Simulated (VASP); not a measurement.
A run of VASP 6.6.1:

Contents of INCAR:

```
SYSTEM = TmIn3
PREC = Accurate ; ENCUT = 520
EDIFF = 1E-8 ; ISMEAR = -1
SIGMA = 0.03 ; LREAL = .False.
LASPH = .True. ; NELM = 150
ALGO = Normal ; ISIF = 2
LWAVE = .False. ; LCHARG = .False.
ISPIN = 2 ; MAGMOM = 2 0 0 0
LORBIT = 11 ; LMAXMIX = 6
GGA = PE ; LEFG = .True.
NBANDS = 43
```

File KPOINTS:

```
regular mesh
0
Gamma
  7 7 7
  0 0 0
```

Contents of POSCAR:

```
TmIn3
1.0
    4.5490000000      0.0000000000      0.0000000000
    0.0000000000      4.5490000000      0.0000000000
    0.0000000000      0.0000000000      4.5490000000
Tm In
1 3
Direct
    0.0000000000      0.0000000000      0.0000000000
    0.0000000000      0.5000000000      0.5000000000
    0.5000000000      0.0000000000      0.5000000000
    0.5000000000      0.5000000000      0.0000000000
```

Potentials or basis: VASP PAW PBE potentials, release 64 (Tm, In_d).

The run is started by

```bash
$ cat potpaw_PBE.64/Tm/POTCAR potpaw_PBE.64/In_d/POTCAR > POTCAR
$ mpirun -np 1 vasp_std > vasp.out
```

Hardware: 1 thread of Intel(R) Xeon(R) 6975P-C (Granite Rapids) (shared host).

Q: How long does it take, and how much memory?

A: Wall time 2.5 min on 1 thread of Intel(R) Xeon(R) 6975P-C (Granite Rapids), with other jobs on the host, peak memory 0.32 GiB. Counts: scf iterations 27, k points 20.
